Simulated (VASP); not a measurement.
# ScPd (Pm-3m) in VASP: further runs, part 2 of 2

VASP 6.6.1. Earlier steps stand in the parts before.

## Step 3: Single point, r2SCAN

This run uses another cell than the first one, of 17.58 Å³/atom.

POSCAR reads:

```
ScPd
1.0
    3.2758681700      0.0000000000      0.0000000000
    0.0000000000      3.2758681700      0.0000000000
    0.0000000000      0.0000000000      3.2758681700
Sc Pd
1 1
Direct
    0.5000000000      0.5000000000      0.5000000000
    0.0000000000      0.0000000000      0.0000000000
```

INCAR.step1 reads:

```
PREC     = Accurate       # precision mode
ENCUT    = 690            # plane-wave cutoff, eV
ISMEAR   = -1             # smearing method
SIGMA    = 0.1            # smearing width, eV
LREAL    = F              # projectors in reciprocal space
LASPH    = T              # aspherical terms in the spheres
NELM     = 120            # most SCF steps
NBANDS   = 22             # bands
GGA      = PE             # functional
ALGO     = Normal         # electronic algorithm
EDIFF    = 1E-5           # SCF threshold, eV
LWAVE    = T              # write WAVECAR
LCHARG   = F              # write CHGCAR
GGA_COMPAT= F
```

INCAR.step2 reads:

```
PREC     = Accurate       # precision mode
ENCUT    = 690            # plane-wave cutoff, eV
EDIFF    = 1E-6           # SCF threshold, eV
ISMEAR   = -1             # smearing method
SIGMA    = 0.1            # smearing width, eV
LREAL    = F              # projectors in reciprocal space
LASPH    = T              # aspherical terms in the spheres
NELM     = 120            # most SCF steps
ALGO     = Normal         # electronic algorithm
ISIF     = 2              # what is computed and relaxed
LWAVE    = F              # write WAVECAR
LCHARG   = T              # write CHGCAR
METAGGA  = R2SCAN         # meta-GGA
LMIXTAU  = T            
LELF     = T              # ELF
LVHAR    = T            
NBANDS   = 22             # bands
ISTART   = 1            
GGA_COMPAT= F
```

KPOINTS reads:

```
Automatic mesh
0
Gamma
  10 10 10
```

Potentials or basis: VASP PAW PBE potentials, release 64 (Sc_sv, Pd_sv_GW).

Launch:

```sh
$ cat potpaw_PBE.64/Sc_sv/POTCAR potpaw_PBE.64/Pd_sv_GW/POTCAR > POTCAR
$ cp INCAR.step1 INCAR
$ mpirun -np 1 vasp_std > vasp.out
$ cp INCAR.step2 INCAR
$ mpirun -np 1 vasp_std > vasp.out
```

OUTCAR:

```text
PREC = Accurate
   ENCUT = 690
   EDIFF = 1E-6
   ISMEAR = -1
   LREAL = F
   LASPH = T
   NELM = 120
   ISIF = 2
   METAGGA = R2SCAN
   ISTART = 1

 ion  position               nearest neighbor table
   1  0.500  0.500  0.500-   2 2.84   2 2.84   2 2.84   2 2.84   2 2.84   2 2.84   2 2.84   2 2.84

   2  0.000  0.000  0.000-   1 2.84   1 2.84   1 2.84   1 2.84   1 2.84   1 2.84   1 2.84   1 2.84

  LATTYP: Found a simple cubic cell.
 ALAT       =     3.2758681700

  Lattice vectors:

 A1 = (   3.2758681700,   0.0000000000,   0.0000000000)
 A2 = (   0.0000000000,   3.2758681700,   0.0000000000)
 A3 = (   0.0000000000,   0.0000000000,   3.2758681700)

Analysis of symmetry for initial positions (statically):
=====================================================================
 Subroutine PRICEL returns:
 Original cell was already a primitive cell.

 Routine SETGRP: Setting up the symmetry group for a
 simple cubic supercell.

 Subroutine GETGRP returns: Found 48 space group operations
 (whereof 48 operations were pure point group operations)
 out of a pool of 48 trial point group operations.

The static configuration has the point symmetry O_h .

Analysis of symmetry for dynamics (positions and initial velocities):
=====================================================================
 Subroutine PRICEL returns:
 Original cell was already a primitive cell.

 Routine SETGRP: Setting up the symmetry group for a
 simple cubic supercell.

 Subroutine GETGRP returns: Found 48 space group operations
 (whereof 48 operations were pure point group operations)
 out of a pool of 48 trial point group operations.

The dynamic configuration has the point symmetry O_h .

 Subroutine INISYM returns: Found 48 space group operations
 (whereof 48 operations are pure point group operations),
 and found     1 'primitive' translations

----------------------------------------------------------------------------------------

                                     Primitive cell

  volume of cell :      35.1544

  direct lattice vectors                    reciprocal lattice vectors
     3.275868170  0.000000000  0.000000000     0.305262589  0.000000000  0.000000000
     0.000000000  3.275868170  0.000000000     0.000000000  0.305262589  0.000000000
     0.000000000  0.000000000  3.275868170     0.000000000  0.000000000  0.305262589

  length of vectors
     3.275868170  3.275868170  3.275868170     0.305262589  0.305262589  0.305262589

  position of ions in fractional coordinates (direct lattice)
     0.500000000  0.500000000  0.500000000
     0.000000000  0.000000000  0.000000000

  ion indices of the primitive-cell ions
   primitive index   ion index
                 1           1
                 2           2

----------------------------------------------------------------------------------------

 KPOINTS: Automatic mesh

Automatic generation of k-mesh.
 Grid dimensions read from file:
 generate k-points for:   10   10   10

 Generating k-lattice:

  Cartesian coordinates                     Fractional coordinates (reciprocal lattice)
     0.030526259  0.000000000  0.000000000     0.100000000  0.000000000  0.000000000
     0.000000000  0.030526259  0.000000000     0.000000000  0.100000000  0.000000000
     0.000000000  0.000000000  0.030526259     0.000000000  0.000000000  0.100000000

  Length of vectors
     0.030526259  0.030526259  0.030526259

  Shift w.r.t. Gamma in fractional coordinates (k-lattice)
     0.000000000  0.000000000  0.000000000

 Subroutine IBZKPT returns following result:
 ===========================================

 Found     56 irreducible k-points:

 Following reciprocal coordinates:
            Coordinates               Weight
  0.000000  0.000000  0.000000      1.000000
  0.100000  0.000000  0.000000      6.000000
  0.200000  0.000000  0.000000      6.000000
  0.300000  0.000000  0.000000      6.000000
  0.400000  0.000000  0.000000      6.000000
  0.500000  0.000000  0.000000      3.000000
[... 16 lines left out ...]
  0.200000  0.100000  0.100000     24.000000
  0.300000  0.100000  0.100000     24.000000
 [... further k-points ...]
   k-points           NKPTS =     56   k-points in BZ     NKDIM =     56   number of bands    NBANDS=     22
   number of dos      NEDOS =    301   number of ions     NIONS =      2
   total plane-waves  NPLWV =  21952
   dimension x,y,z NGX =    28 NGY =   28 NGZ =   28
   dimension x,y,z NGXF=    56 NGYF=   56 NGZF=   56
   ions per type =               1   1
   NGX,Y,Z   is equivalent  to a cutoff of  14.21, 14.21, 14.21 a.u.
   NGXF,Y,Z  is equivalent  to a cutoff of  28.42, 28.42, 28.42 a.u.
 SYSTEM =  unknown system
   PREC   = accura    normal or accurate (medium, high low for compatibility)
   ISTART =      1    job   : 0-new  1-cont  2-samecut
   ICHARG =      0    charge: 1-file 2-atom 10-const
   ISPIN  =      1    spin polarized calculation?
   LNONCOLLINEAR =      F non collinear calculations
   LSORBIT =      F    spin-orbit coupling
   LASPH  =      T    aspherical Exc in radial PAW
   ENCUT  =  690.0 eV  50.71 Ry    7.12 a.u.   7.02  7.02  7.02*2*pi/ulx,y,z
   NELM   =    120;   NELMIN=  2; NELMDL=  0     # of ELM steps
   EDIFF  = 0.1E-05   stopping-criterion for ELM
   LREAL  =      F    real-space projection
   EDIFFG = 0.1E-04   stopping-criterion for IOM
   NSW    =      0    number of steps for IOM
   IBRION =     -1    ionic relax: 0-MD 1-quasi-New 2-CG
   NFREE  =      0    steps in history (QN), initial steepest desc. (CG)
   ISIF   =      2    stress and relaxation
   ISYM   =      2    0-nonsym 1-usesym 2-fastsym
   POTIM  = 0.5000    time-step for ionic-motion
   TEBEG  =    0.0;   TEEND  =   0.0 temperature during run
   PSTRESS=    0.0 pullay stress
   NELECT =      29.0000    total number of electrons
   NUPDOWN=      -1.0000    fix difference up-down
   EMIN   =  10.00;   EMAX   =-10.00  energy-range for DOS
   EFERMI =   0.00;   METHOD = LEGACY
   ISMEAR =    -1;   SIGMA  =   0.10  broadening in eV -4-tet -1-fermi 0-gaus
   EFERMI_NEDOS =   21; number of points for ismear=-14 and -15
   IALGO  =     38    algorithm
   IMIX   =      4    mixing-type and parameters
     AMIX     =   0.40;   BMIX     =  1.00
     AMIX_MAG =   1.60;   BMIX_MAG =  1.00
  volume/ion in A,a.u.               =      17.58       118.62
  Fermi-wavevector in a.u.,A,eV,Ry     =   1.535375  2.901438 32.074045  2.357376
  Thomas-Fermi vector in A             =   2.642172
   LORBIT       =      0    0 simple, 1 ext, 2 COOP (PROOUT), +10 PAW based schemes
   METAGGA = R2SCAN    functional components
   LHFCALC =     F    Hartree Fock is set to
   AEXX    =    0.0000 exact exchange contribution
   IVDW    =     0    specifies the selected vdW correction
   LEPSILON=     F    determine dielectric tensor
   LRPA    =     F    only Hartree local field effects (RPA)
 non-spin polarized calculation
  energy-cutoff  :      690.00
  volume of cell :       35.15
 maximum number of plane-waves:      1472
   NGX = 15   NGY = 15   NGZ = 15

 number of electron      28.9999995 magnetization

 Free energy of the ion-electron system (eV)
  ---------------------------------------------------
  ext. energy  EPLUGINS =         0.00000000
  ---------------------------------------------------
  free energy    TOTEN  =       -34.69238031 eV

  energy without entropy =      -34.63897431  energy(sigma->0) =      -34.66567731

 E-fermi :   7.0189     XC(G=0): -12.7879

 val. band max:        6.9356147143   @ k =   0.4000   0.2000   0.1000
 cond. band min:       7.0240335572   @ k =   0.4000   0.4000   0.3000
 fundamental gap:      0.0884188429
 Fermi energy:         7.0189435793

 k-point     1 :       0.0000    0.0000    0.0000
  band No.  band energies     occupation
      1     -80.4460      2.00000
      2     -45.3198      2.00000
      3     -45.3198      2.00000
      4     -45.3198      2.00000
      5     -45.0370      2.00000
      6     -22.5915      2.00000
[... 14 lines left out ...]
     21      14.9835      0.00000
     22      14.9835      0.00000
[... 552 lines left out ...]
  band No.  band energies     occupation
      1     -80.4446      2.00000
      2     -45.3764      2.00000
      3     -45.3223      2.00000
      4     -45.3208      2.00000
      5     -44.9828      2.00000
      6     -22.7357      2.00000
[... 14 lines left out ...]
     21      17.3120      0.00000
     22      17.5394      0.00000

 [... further k-points ...]

------------------------ aborting loop because EDIFF is reached ----------------------------------------

  FORCE on cell =-STRESS in cart. coord.  units (eV):
  Direction    XX          YY          ZZ          XY          YZ          ZX
  --------------------------------------------------------------------------------------
  -------------------------------------------------------------------------------------
  Total        0.6177444      0.6177444      0.6177444      0.0000000      0.0000000      0.0000000
  in kB       28.1540021     28.1540021     28.1540021      0.0000000      0.0000000      0.0000000
  external PRESSURE =      28.1540021 kB  Pullay stress =       0.0000000 kB

 VOLUME and BASIS-vectors are now :
 -----------------------------------------------------------------------------
  energy-cutoff  :      690.00
  volume of cell :       35.15
      direct lattice vectors                 reciprocal lattice vectors
     3.275868170  0.000000000  0.000000000     0.305262589  0.000000000  0.000000000
     0.000000000  3.275868170  0.000000000     0.000000000  0.305262589  0.000000000
     0.000000000  0.000000000  3.275868170     0.000000000  0.000000000  0.305262589

 POSITION                                       TOTAL-FORCE (eV/Angst)
 -----------------------------------------------------------------------------------
      1.63793      1.63793      1.63793         0.000000      0.000000      0.000000
      0.00000      0.00000      0.00000         0.000000      0.000000      0.000000
 -----------------------------------------------------------------------------------
    total drift:                               -0.000000      0.000000      0.000000

  FREE ENERGIE OF THE ION-ELECTRON SYSTEM (eV)
  ---------------------------------------------------
  free  energy   TOTEN  =       -34.6923803068 eV

  energy  without entropy=      -34.6389743149  energy(sigma->0) =      -34.66567731
```

Wall time 2.5 min (1 thread of Intel Xeon Platinum 8488C (Sapphire Rapids), shared host); peak memory 0.24 GiB.

Results:

| Quantity | Value |
| --- | --- |
| Free energy | -34.6924 eV |
| Pressure | 2.8 GPa |
| Band gap on the k mesh | zero (an odd number of electrons rules out a gap without spin polarisation) |

Caveat: the PAW data sets were made with another functional, which shifts forces and pressure a little.

## Step 4: Single point, r2SCAN

This run uses another cell than the first one, of 16.86 Å³/atom.

POSCAR reads:

```
ScPd
1.0
    3.2306780100      0.0000000000      0.0000000000
    0.0000000000      3.2306780100      0.0000000000
    0.0000000000      0.0000000000      3.2306780100
Sc Pd
1 1
Direct
    0.5000000000      0.5000000000      0.5000000000
    0.0000000000      0.0000000000      0.0000000000
```

INCAR.step1 reads:

```
SYSTEM = ScPd
  ALGO = Normal
  EDIFF = 1E-5
  ENCUT = 690
  GGA = PE
  GGA_COMPAT = .FALSE.
  ISMEAR = -1
  LASPH = .TRUE.
  LCHARG = .FALSE.
  LREAL = .FALSE.
  LWAVE = .TRUE.
  NBANDS = 22
  NELM = 120
  PREC = Accurate
  SIGMA = 0.1
```

INCAR.step2 reads:

```
SYSTEM = ScPd
  ALGO = Normal
  EDIFF = 1E-6
  ENCUT = 690
  GGA_COMPAT = .FALSE.
  ISIF = 2
  ISMEAR = -1
  ISTART = 1
  LASPH = .TRUE.
  LCHARG = .FALSE.
  LMIXTAU = .TRUE.
  LREAL = .FALSE.
  LWAVE = .FALSE.
  METAGGA = R2SCAN
  NBANDS = 22
  NELM = 120
  PREC = Accurate
  SIGMA = 0.1
```

KPOINTS reads:

```
k-points
0
G
  10 10 10
  0 0 0
```

Potentials or basis: VASP PAW PBE potentials, release 64 (Sc_sv, Pd_sv_GW).

Launch:

```sh
$ cat potpaw_PBE.64/Sc_sv/POTCAR potpaw_PBE.64/Pd_sv_GW/POTCAR > POTCAR
$ cp INCAR.step1 INCAR
$ mpirun -np 1 vasp_std > vasp.out
$ cp INCAR.step2 INCAR
$ mpirun -np 1 vasp_std > vasp.out
```

OUTCAR:

```text
SYSTEM = ScPd
   EDIFF = 1E-6
   ENCUT = 690
   ISIF = 2
   ISMEAR = -1
   ISTART = 1
   LASPH = .TRUE.
   LREAL = .FALSE.
   METAGGA = R2SCAN
   NELM = 120
   PREC = Accurate

 ion  position               nearest neighbor table
   1  0.500  0.500  0.500-   2 2.80   2 2.80   2 2.80   2 2.80   2 2.80   2 2.80   2 2.80   2 2.80

   2  0.000  0.000  0.000-   1 2.80   1 2.80   1 2.80   1 2.80   1 2.80   1 2.80   1 2.80   1 2.80

  LATTYP: Found a simple cubic cell.
 ALAT       =     3.2306780100

  Lattice vectors:

 A1 = (   3.2306780100,   0.0000000000,   0.0000000000)
 A2 = (   0.0000000000,   3.2306780100,   0.0000000000)
[... 189 lines left out ...]
      5     -44.4711      2.00000
      6     -22.0246      2.00000
[... 589 lines left out ...]
     21      18.1664      0.00000
     22      18.4004      0.00000

 [... further k-points ...]
[... 5 lines left out ...]
  --------------------------------------------------------------------------------------
  -------------------------------------------------------------------------------------
  Total        1.8587566      1.8587566      1.8587566      0.0000000     -0.0000000     -0.0000000
  in kB       88.3185825     88.3185825     88.3185825      0.0000000     -0.0000000     -0.0000000
  external PRESSURE =      88.3185825 kB  Pullay stress =       0.0000000 kB

 VOLUME and BASIS-vectors are now :
 -----------------------------------------------------------------------------
  energy-cutoff  :      690.00
  volume of cell :       33.72
      direct lattice vectors                 reciprocal lattice vectors
     3.230678010  0.000000000  0.000000000     0.309532549  0.000000000  0.000000000
     0.000000000  3.230678010  0.000000000     0.000000000  0.309532549  0.000000000
     0.000000000  0.000000000  3.230678010     0.000000000  0.000000000  0.309532549

 POSITION                                       TOTAL-FORCE (eV/Angst)
 -----------------------------------------------------------------------------------
      1.61534      1.61534      1.61534         0.000000      0.000000      0.000000
      0.00000      0.00000      0.00000         0.000000      0.000000      0.000000
 -----------------------------------------------------------------------------------
    total drift:                               -0.000000      0.000000      0.000000

  FREE ENERGIE OF THE ION-ELECTRON SYSTEM (eV)
  ---------------------------------------------------
  free  energy   TOTEN  =       -34.6408748682 eV

  energy  without entropy=      -34.5871750260  energy(sigma->0) =      -34.61402495
```

OSZICAR.step1:

```text
N       E                     dE             d eps       ncg     rms          rms(c)
DAV:   1     0.559666148471E+03    0.55967E+03   -0.17450E+04  2480   0.204E+03
DAV:   2     0.532244041409E+02   -0.50644E+03   -0.48667E+03  2490   0.747E+02
DAV:   3    -0.106114652921E+02   -0.63836E+02   -0.57315E+02  4098   0.230E+02
DAV:   4    -0.137303830013E+02   -0.31189E+01   -0.30644E+01  3608   0.605E+01
DAV:   5    -0.138049231168E+02   -0.74540E-01   -0.74502E-01  3712   0.107E+01    0.372E+01
DAV:   6    -0.127085929599E+02    0.10963E+01   -0.20776E+01  3770   0.586E+01    0.148E+01
DAV:   7    -0.118446375990E+02    0.86396E+00   -0.60167E+00  3846   0.358E+01    0.117E+01
DAV:   8    -0.117219784589E+02    0.12266E+00   -0.54493E-01  3652   0.937E+00    0.183E+00
DAV:   9    -0.117208243487E+02    0.11541E-02   -0.15368E-02  3372   0.161E+00    0.376E-01
DAV:  10    -0.117208558276E+02   -0.31479E-04   -0.12607E-03  3582   0.600E-01    0.705E-02
DAV:  11    -0.117208720664E+02   -0.16239E-04   -0.99261E-05  3642   0.168E-01    0.110E-02
DAV:  12    -0.117208731150E+02   -0.10487E-05   -0.29142E-06  1592   0.288E-02
   1 F= -.11720873E+02 E0= -.11691532E+02  d E =-.586828E-01
```

Wall time 88 s (1 thread of Intel Xeon 6975P-C (Granite Rapids), shared host); peak memory 0.23 GiB.

Results:

- Free energy: -34.6409 eV
- Pressure: 8.8 GPa
- Band gap on the k mesh: zero (an odd number of electrons rules out a gap without spin polarisation)

Caveat: the cell stands under pressure; the PAW data sets were made with another functional, which shifts forces and pressure a little.

## Step 5: The runs side by side

```csv
cell,gap on the mesh (eV),pressure (GPa)
"a = 3.253 Å, 2 atoms",none,5.7
"a = 3.276 Å, 2 atoms",none,2.8
"a = 3.231 Å, 2 atoms",none,8.8
```

Alike in all rows: task single point; level r2SCAN; potentials or basis VASP PAW PBE potentials, release 64 (Sc_sv, Pd_sv_GW); no spin polarisation; k mesh 10 × 10 × 10; cutoff (eV) 690; smearing fermi-dirac 0.1 eV.

Caveats: the PAW data sets were made with another functional, which shifts forces and pressure a little; the cell stands under pressure (at least some runs).

Total energies depend on the potentials used, so only differences within one code and one set of settings carry meaning.

The gap in the log of VASP goes by the Fermi energy; the results here count the filled bands.